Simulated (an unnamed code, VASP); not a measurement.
# Cross-check of TaN between VASP and the unnamed code, part 2 of 2

Aim: how closely do two programs agree when they are given the same cell, functional and k mesh? The cell is taken from a series of runs on this material, whose earlier steps may have relaxed, scaled, displaced or heated it; both programs get it as it stands.

VASP 6.6.1 and the unnamed code.

So far. Step 2 (unnamed code: single point, PBEsol, pair 1): The run ends at a pressure of -0.05 GPa, with forces up to 0.70 eV/Å. Step 3 (VASP: single point, PBEsol, pair 1): The run ends at a pressure of 0.26 GPa, with forces up to 0.71 eV/Å.

### 5. VASP: single point, PBEsol, pair 2

Level of this step: PBEsol; plane waves and PAW (Ta_pv, N) (VASP).

A single point takes one fixed geometry, so differences don't come from the geometry; what else differs is listed under the comparison.

Contents of INCAR:

```
SYSTEM = TaN
PREC = Accurate
ENCUT = 600
EDIFF = 1E-06
NELM = 120
ISMEAR = 1
SIGMA = 0.2
LREAL = .FALSE.
ALGO = Normal
GGA = PS
NBANDS = 40
LASPH = .TRUE.
LORBIT = 11
LWAVE = .FALSE.
LCHARG = .FALSE.
ISIF = 2
GGA_COMPAT = .FALSE.
KPAR = 2
```

Contents of POSCAR:

```
TaN
1.0
    0.0000000000      0.0000000000     -4.3747874036
    4.3747874036      0.0000000000      0.0000000000
    2.1873937018     -4.3747874036     -2.1873937018
Ta N
4 4
Direct
    0.4871401433      0.9871401433      0.0000000000
    0.0128598567      0.5128598567      0.0000000000
    0.2371401433      0.2628598567      0.5000000000
    0.7628598567      0.7371401433      0.5000000000
    0.7273714834      0.2273714834      0.5000000000
    0.2726285166      0.7726285166      0.5000000000
    0.5226285166      0.4773714834      0.0000000000
    0.9773714834      0.0226285166      0.0000000000
```

Contents of KPOINTS:

```
Automatic mesh
0
Gamma
10 10 10
0 0 0
```

The projector-augmented-wave data sets are Ta_pv and N (PBE family, release 64).

Launch:

```sh
mpirun -np 2 vasp_std
```

Numbers of over 12 decimals in the logs are rounded to 6 here.

Output:

```text
[banner, memory and clock lines left out]
running    2 mpi-ranks, on    1 nodes
[...]
[... a notice as in an earlier step ...]

 LDA part: xc-table for (Slater+PW92), standard interpolation
 POSCAR, INCAR and KPOINTS ok, starting setup
[...]
entering main loop
       N       E                     dE             d eps       ncg     rms          rms(c)
DAV:   1     0.666248690671E+03    0.66625E+03   -0.38100E+04  8160   0.191E+03
DAV:   2    -0.525877822591E+02   -0.71884E+03   -0.69323E+03  9072   0.542E+02
DAV:   3    -0.102648616082E+03   -0.50061E+02   -0.48451E+02  9920   0.132E+02
DAV:   4    -0.104057550366E+03   -0.14089E+01   -0.13804E+01 10320   0.202E+01
[...]
DAV:  12    -0.929929270045E+02   -0.13695E-05   -0.18131E-04 10680   0.614E-02    0.114E-02
DAV:  13    -0.929929249023E+02    0.21023E-05   -0.13208E-05  9560   0.182E-02    0.323E-03
DAV:  14    -0.929929245956E+02    0.30661E-06   -0.48373E-07  6232   0.509E-03
   1 F= -.92992925E+02 E0= -.92993957E+02  d E =0.309797E-02
```

Hardware: 2 MPI ranks of Intel Xeon 6975P-C (Granite Rapids), shared host.

From OUTCAR (step 5):

```text
  Total        1.5560621     -1.1760785      1.5560621      0.0000000      0.0000000      0.0000000
  in kB       29.7760201    -22.5048450     29.7760201      0.0000000      0.0000000      0.0000000
  external PRESSURE =      12.3490651 kB  Pullay stress =       0.0000000 kB

 POSITION                                       TOTAL-FORCE (eV/Angst)
 -----------------------------------------------------------------------------------
      4.31853      0.00000     -2.13113        -0.569188     -0.262236      0.569188
      2.24365      0.00000     -0.05626         0.569188     -0.262236     -0.569188
      2.24365     -2.18739     -2.13113         0.569188      0.262236      0.569188
      4.31853     -2.18739     -4.43105        -0.569188      0.262236     -0.569188
      2.08840     -2.18739     -4.27579         0.280846     -0.045046     -0.280846
      4.47378     -2.18739     -2.28639        -0.280846     -0.045046      0.280846
      2.08840      0.00000     -2.28639         0.280846      0.045046      0.280846
      0.09899      0.00000     -4.27579        -0.280846      0.045046     -0.280846
 -----------------------------------------------------------------------------------
    total drift:                               -0.000000      0.000000      0.000000

  FREE ENERGIE OF THE ION-ELECTRON SYSTEM (eV)
  ---------------------------------------------------
  free  energy   TOTEN  =       -92.9929245956 eV

  energy  without entropy=      -92.9960225658  energy(sigma->0) =      -92.99395725

[... 1 part as in an earlier step ...]

[... 2 further parts left out ...]
[key lines of the parts left out:]
E-fermi :   9.3597
```

The run ends at a pressure of 1.23 GPa, with forces up to 0.85 eV/Å.

### 6. The unnamed code: single point, PBEsol, pair 2

The same cell, functional, mesh and smearing now go to the unnamed code, which takes its cutoff from its data sets.

The cell is taken from a series of runs on this material, whose earlier steps may have relaxed, scaled, displaced or heated it; both programs get it as it stands.

Contents of input.yaml:

```yaml
crystal:
  lattice:
    - [0.0, 0.0, -4.3747874036]
    - [4.3747874036, 0.0, 0.0]
    - [2.1873937018, -4.3747874036, -2.1873937018]
  atoms:
    - { symbol: Ta, position: [0.4871401433, -0.0128598567, 0.0] }
    - { symbol: Ta, position: [0.0128598567, 0.5128598567, 0.0] }
    - { symbol: Ta, position: [0.2371401433, 0.2628598567, 0.5] }
    - { symbol: Ta, position: [0.7628598567, 0.7371401433, 0.5] }
    - { symbol: "N", position: [0.7273714834, 0.2273714834, 0.5] }
    - { symbol: "N", position: [0.2726285166, 0.7726285166, 0.5] }
    - { symbol: "N", position: [0.5226285166, 0.4773714834, 0.0] }
    - { symbol: "N", position: [-0.0226285166, 0.0226285166, 0.0] }
kpoints:
  mp_grid: { grid: [10, 10, 10] }
hamiltonian:
  xc: pbesol
  pseudopotentials: { kind: paw, paw: { folder: soft_1 }, xc_functional: pbe }
scf:
  occupations: { method: methfessel_paxton, width: 0.2 }
output:
  forces: true
  stress: true
  eigenvalues: true
```

Launch:

```sh
dft run input.yaml --threads 4 --pin off --max-ram 10240MiB --backend cpu --events-out ev --progress --plain --runs-dir out
```

Output:

```text
[...]
Crystal: 8 atoms, lattice volume = 83.728 Å³
Basis set: ecut = 420 eV, 1647 PW (Γ), exchange–correlation on 60×60×72 points (8 copies of the dense FFT grid, shifted against one another)
Bands: 44, of which v1, the nominal top of the filled ones, is band 36 counted from 1 (35 counted from 0)
Symmetry: 8 space group operations
[...]
k-points: 102 of 1000 (time reversal used)
[...]
k-point 0: bands = [... 32 lower, 18.0041, 19.5363, 19.6016, 19.6016, 21.0222, 21.4511, 21.4522, 21.6780, ... 4 higher]
  k-point 1: bands = [... 32 lower, 17.8094, 19.3816, 19.9294, 19.9294, 20.2139, 20.6182, 21.9619, 22.2369, ... 4 higher]
  k-point 2: bands = [... 32 lower, 17.4733, 18.9325, 19.2011, 19.7942, 20.6561, 20.6561, 22.2590, 22.8027, ... 4 higher]
  k-point 101: bands = [... 32 lower, 21.5746, 22.1650, 22.2621, 22.5406, 23.1198, 23.2499, 23.2609, 23.2780, ... 4 higher]
[key lines of the parts left out:]
SCF converged after 8 iterations
Free energy (F): -40752.064082 eV
Fermi energy:    21.588202 eV
P = ⅓ Tr σ = 0.1143 GPa (1.143 kbar)
```

Wall time 9.3 s (4 threads of Arm Neoverse V1, shared host); peak memory 0.54 GiB.

The run ends at a pressure of 0.11 GPa, with forces up to 0.82 eV/Å.

### 7. Comparison

What differs besides the data sets and the points named for the pairs above, as far as they apply: the data sets hold 72 valence electrons in the unnamed code (on its PAW soft_1 files) and 64 in VASP. Total energies have different zeros and are not compared.

Compared:

| quantity | unnamed code | VASP | difference |
| --- | --- | --- | --- |
| pressure (GPa) | 0.11 | 1.23 | -1.12 |

Forces (eV/Å; atoms numbered as in POSCAR):

| atom | unnamed code x, y, z | VASP x, y, z |
| --- | --- | --- |
| Ta1 | -0.551, -0.261, 0.551 | -0.569, -0.262, 0.569 |
| Ta2 | 0.551, -0.261, -0.551 | 0.569, -0.262, -0.569 |
| Ta3 | 0.551, 0.261, 0.551 | 0.569, 0.262, 0.569 |
| Ta4 | -0.551, 0.261, -0.551 | -0.569, 0.262, -0.569 |
| N5 | 0.278, -0.045, -0.278 | 0.281, -0.045, -0.281 |
| N6 | -0.278, -0.045, 0.278 | -0.281, -0.045, 0.281 |
| N7 | 0.278, 0.045, 0.278 | 0.281, 0.045, 0.281 |
| N8 | -0.278, 0.045, -0.278 | -0.281, 0.045, -0.281 |

The forces differ by 11 meV/Å r.m.s., which is 2.8 % of the r.m.s. force of 0.382 eV/Å (both taken over all components).

### 8. The unnamed code: single point, PBEsol, pair 3

A single point takes one fixed geometry, so differences don't come from the geometry; what else differs is listed under the comparison.

The cell is taken from a series of runs on this material, whose earlier steps may have relaxed, scaled, displaced or heated it; both programs get it as it stands.

input.yaml, the sections that differ from step 6:

```yaml
crystal:
  lattice:
    - [0.0, 0.0, -4.3747874036]
    - [4.3747874036, 0.0, 0.0]
    - [2.1873937018, -4.3747874036, -2.1873937018]
  atoms:
    - { symbol: Ta, position: [0.4797916537, -0.0202083463, 0.0] }
    - { symbol: Ta, position: [0.0202083463, 0.5202083463, 0.0] }
    - { symbol: Ta, position: [0.2297916537, 0.2702083463, 0.5] }
    - { symbol: Ta, position: [0.7702083463, 0.7297916537, 0.5] }
    - { symbol: "N", position: [0.7144409025, 0.2144409025, 0.5] }
    - { symbol: "N", position: [0.2855590975, 0.7855590975, 0.5] }
    - { symbol: "N", position: [0.5355590975, 0.4644409025, 0.0] }
    - { symbol: "N", position: [-0.0355590975, 0.0355590975, 0.0] }
# kpoints, hamiltonian, scf, output: as in step 6
```

Output:

```text
[...]
Crystal: 8 atoms, lattice volume = 83.728 Å³
Basis set: ecut = 420 eV, 1647 PW (Γ), exchange–correlation on 60×60×72 points (8 copies of the dense FFT grid, shifted against one another)
Bands: 44, of which v1, the nominal top of the filled ones, is band 36 counted from 1 (35 counted from 0)
Symmetry: 8 space group operations
[...]
k-points: 102 of 1000 (time reversal used)
[...]
k-point 0: bands = [... 32 lower, 18.1634, 19.4409, 19.5748, 19.5748, 20.7464, 21.3123, 21.3249, 21.7610, ... 4 higher]
  k-point 1: bands = [... 32 lower, 17.9642, 19.2891, 19.9119, 19.9119, 20.0177, 20.7629, 21.9177, 22.1126, ... 4 higher]
  k-point 2: bands = [... 32 lower, 17.6411, 18.8981, 19.0528, 20.1134, 20.6380, 20.6380, 22.4729, 22.6264, ... 4 higher]
  k-point 101: bands = [... 32 lower, 21.0280, 21.9893, 22.0061, 22.3796, 23.0540, 23.1369, 23.1816, 23.3374, ... 4 higher]
[key lines of the parts left out:]
SCF converged after 8 iterations
Free energy (F): -40751.940478 eV
Fermi energy:    21.382547 eV
P = ⅓ Tr σ = 0.8628 GPa (8.628 kbar)
```

The job ended after 9.4 s (4 threads of Arm Neoverse V1, shared host; peak memory 0.53 GiB).

The run ends at a pressure of 0.86 GPa, with forces up to 1.2 eV/Å.

### 9. VASP: single point, PBEsol, pair 3

The same cell, functional, mesh and smearing now go to VASP, with its own data sets.

INCAR is that of step 5.

Contents of POSCAR:

```
TaN
1.0
    0.0000000000      0.0000000000     -4.3747874036
    4.3747874036      0.0000000000      0.0000000000
    2.1873937018     -4.3747874036     -2.1873937018
Ta N
4 4
Direct
    0.4797916537      0.9797916537      0.0000000000
    0.0202083463      0.5202083463      0.0000000000
    0.2297916537      0.2702083463      0.5000000000
    0.7702083463      0.7297916537      0.5000000000
    0.7144409025      0.2144409025      0.5000000000
    0.2855590975      0.7855590975      0.5000000000
    0.5355590975      0.4644409025      0.0000000000
    0.9644409025      0.0355590975      0.0000000000
```

KPOINTS is that of step 5.

Launch:

```sh
mpirun -np 2 vasp_std
```

Output:

```text
[... set-up lines as in an earlier step ...]
 entering main loop
       N       E                     dE             d eps       ncg     rms          rms(c)
DAV:   1     0.664859073398E+03    0.66486E+03   -0.37943E+04  8160   0.191E+03
DAV:   2    -0.520195824821E+02   -0.71688E+03   -0.69019E+03  9064   0.541E+02
DAV:   3    -0.102415764281E+03   -0.50396E+02   -0.48854E+02  9912   0.132E+02
DAV:   4    -0.103845281318E+03   -0.14295E+01   -0.14018E+01 10240   0.204E+01
[...]
DAV:  12    -0.928737615540E+02   -0.51836E-05   -0.11845E-04 10424   0.545E-02    0.102E-02
DAV:  13    -0.928737603116E+02    0.12424E-05   -0.71306E-06  9256   0.150E-02    0.373E-03
DAV:  14    -0.928737598575E+02    0.45408E-06   -0.61406E-07  6384   0.474E-03
   1 F= -.92873760E+02 E0= -.92873324E+02  d E =-.130798E-02
```

Parts of OUTCAR (step 9):

```text
  Total        2.6056448     -2.1408362      2.6056448      0.0000000      0.0000000      0.0000000
  in kB       49.8603047    -40.9659629     49.8603047      0.0000000      0.0000000      0.0000000
  external PRESSURE =      19.5848822 kB  Pullay stress =       0.0000000 kB

 POSITION                                       TOTAL-FORCE (eV/Angst)
 -----------------------------------------------------------------------------------
      4.28638      0.00000     -2.09899        -0.376727     -0.282415      0.376727
      2.27580      0.00000     -0.08841         0.376727     -0.282415     -0.376727
      2.27580     -2.18739     -2.09899         0.376727      0.282415      0.376727
      4.28638     -2.18739     -4.46319        -0.376727      0.282415     -0.376727
      2.03183     -2.18739     -4.21922         0.861685     -0.100341     -0.861685
      4.53035     -2.18739     -2.34296        -0.861685     -0.100341      0.861685
      2.03183      0.00000     -2.34296         0.861685      0.100341      0.861685
      0.15556      0.00000     -4.21922        -0.861685      0.100341     -0.861685
 -----------------------------------------------------------------------------------
    total drift:                                0.000000      0.000000     -0.000000

  FREE ENERGIE OF THE ION-ELECTRON SYSTEM (eV)
  ---------------------------------------------------
  free  energy   TOTEN  =       -92.8737598575 eV

  energy  without entropy=      -92.8724518767  energy(sigma->0) =      -92.87332386

[... 2 parts as in an earlier step ...]

[... 1 further part left out ...]
[key lines of the parts left out:]
E-fermi :   9.1542
```

The run ends at a pressure of 1.96 GPa, with forces up to 1.2 eV/Å.

### 10. Differences

What differs besides the data sets and the points named for the pairs above, as far as they apply: the data sets hold 72 valence electrons in the unnamed code (on its PAW soft_1 files) and 64 in VASP. Total energies have different zeros and are not compared.

The two programs side by side:

| quantity | unnamed code | VASP | difference |
| --- | --- | --- | --- |
| pressure (GPa) | 0.86 | 1.96 | -1.10 |

Forces (eV/Å; atoms numbered as in POSCAR):

| atom | unnamed code x, y, z | VASP x, y, z |
| --- | --- | --- |
| Ta1 | -0.350, -0.281, 0.350 | -0.377, -0.282, 0.377 |
| Ta2 | 0.350, -0.281, -0.350 | 0.377, -0.282, -0.377 |
| Ta3 | 0.350, 0.281, 0.350 | 0.377, 0.282, 0.377 |
| Ta4 | -0.350, 0.281, -0.350 | -0.377, 0.282, -0.377 |
| N5 | 0.859, -0.101, -0.859 | 0.862, -0.100, -0.862 |
| N6 | -0.859, -0.101, 0.859 | -0.862, -0.100, 0.862 |
| N7 | 0.859, 0.101, 0.859 | 0.862, 0.100, 0.862 |
| N8 | -0.859, 0.101, -0.859 | -0.862, 0.100, -0.862 |

The forces differ by 15 meV/Å r.m.s., which is 2.8 % of the r.m.s. force of 0.557 eV/Å (both taken over all components).

### 11. What came out

| Item | Value |
| --- | --- |
| r.m.s. force difference (single point, PBEsol, pair 1) | 1.1 % of the r.m.s. force |
| difference in pressure (single point, PBEsol, pair 2) | -1.1 GPa |
| r.m.s. force difference (single point, PBEsol, pair 2) | 2.8 % of the r.m.s. force |
| difference in pressure (single point, PBEsol, pair 3) | -1.1 GPa |
| r.m.s. force difference (single point, PBEsol, pair 3) | 2.8 % of the r.m.s. force |

In words: The difference in pressure is -1.1 GPa (single point, PBEsol, pair 2), beyond the 1 GPa picked in this series as the mark of a large difference. The data sets hold unlike numbers of valence electrons (72 in the unnamed code and 64 in VASP), so part of the differences may come from the potentials. VASP's data sets differ among the pairs, so a change from pair to pair isn't the functional's or the coupling's alone. What causes the difference of the single point, PBEsol, pair 2 pair stays open here. What causes the difference of the single point, PBEsol, pair 3 pair stays open here. 5 further pairs of this series are not shown here. Such differences can come from data sets, numerical settings and the points named under the comparisons, not from the functional's error against experiment.

[Lines on the potential files, build, host, timing and source positions are cut from VASP's logs without a mark.]

[Logs are printed without paths, hosts, clocks, repeated set-up lines and the standing remarks that a program may print on its own settings, such as how far it seeks lower states.]

[Hosts, paths, dates, database ids (printed as entryN), source tags and the programs' standing remarks are cut or masked in the printed files.]

[VASP runs that did not converge can be left out without a line of their own.]
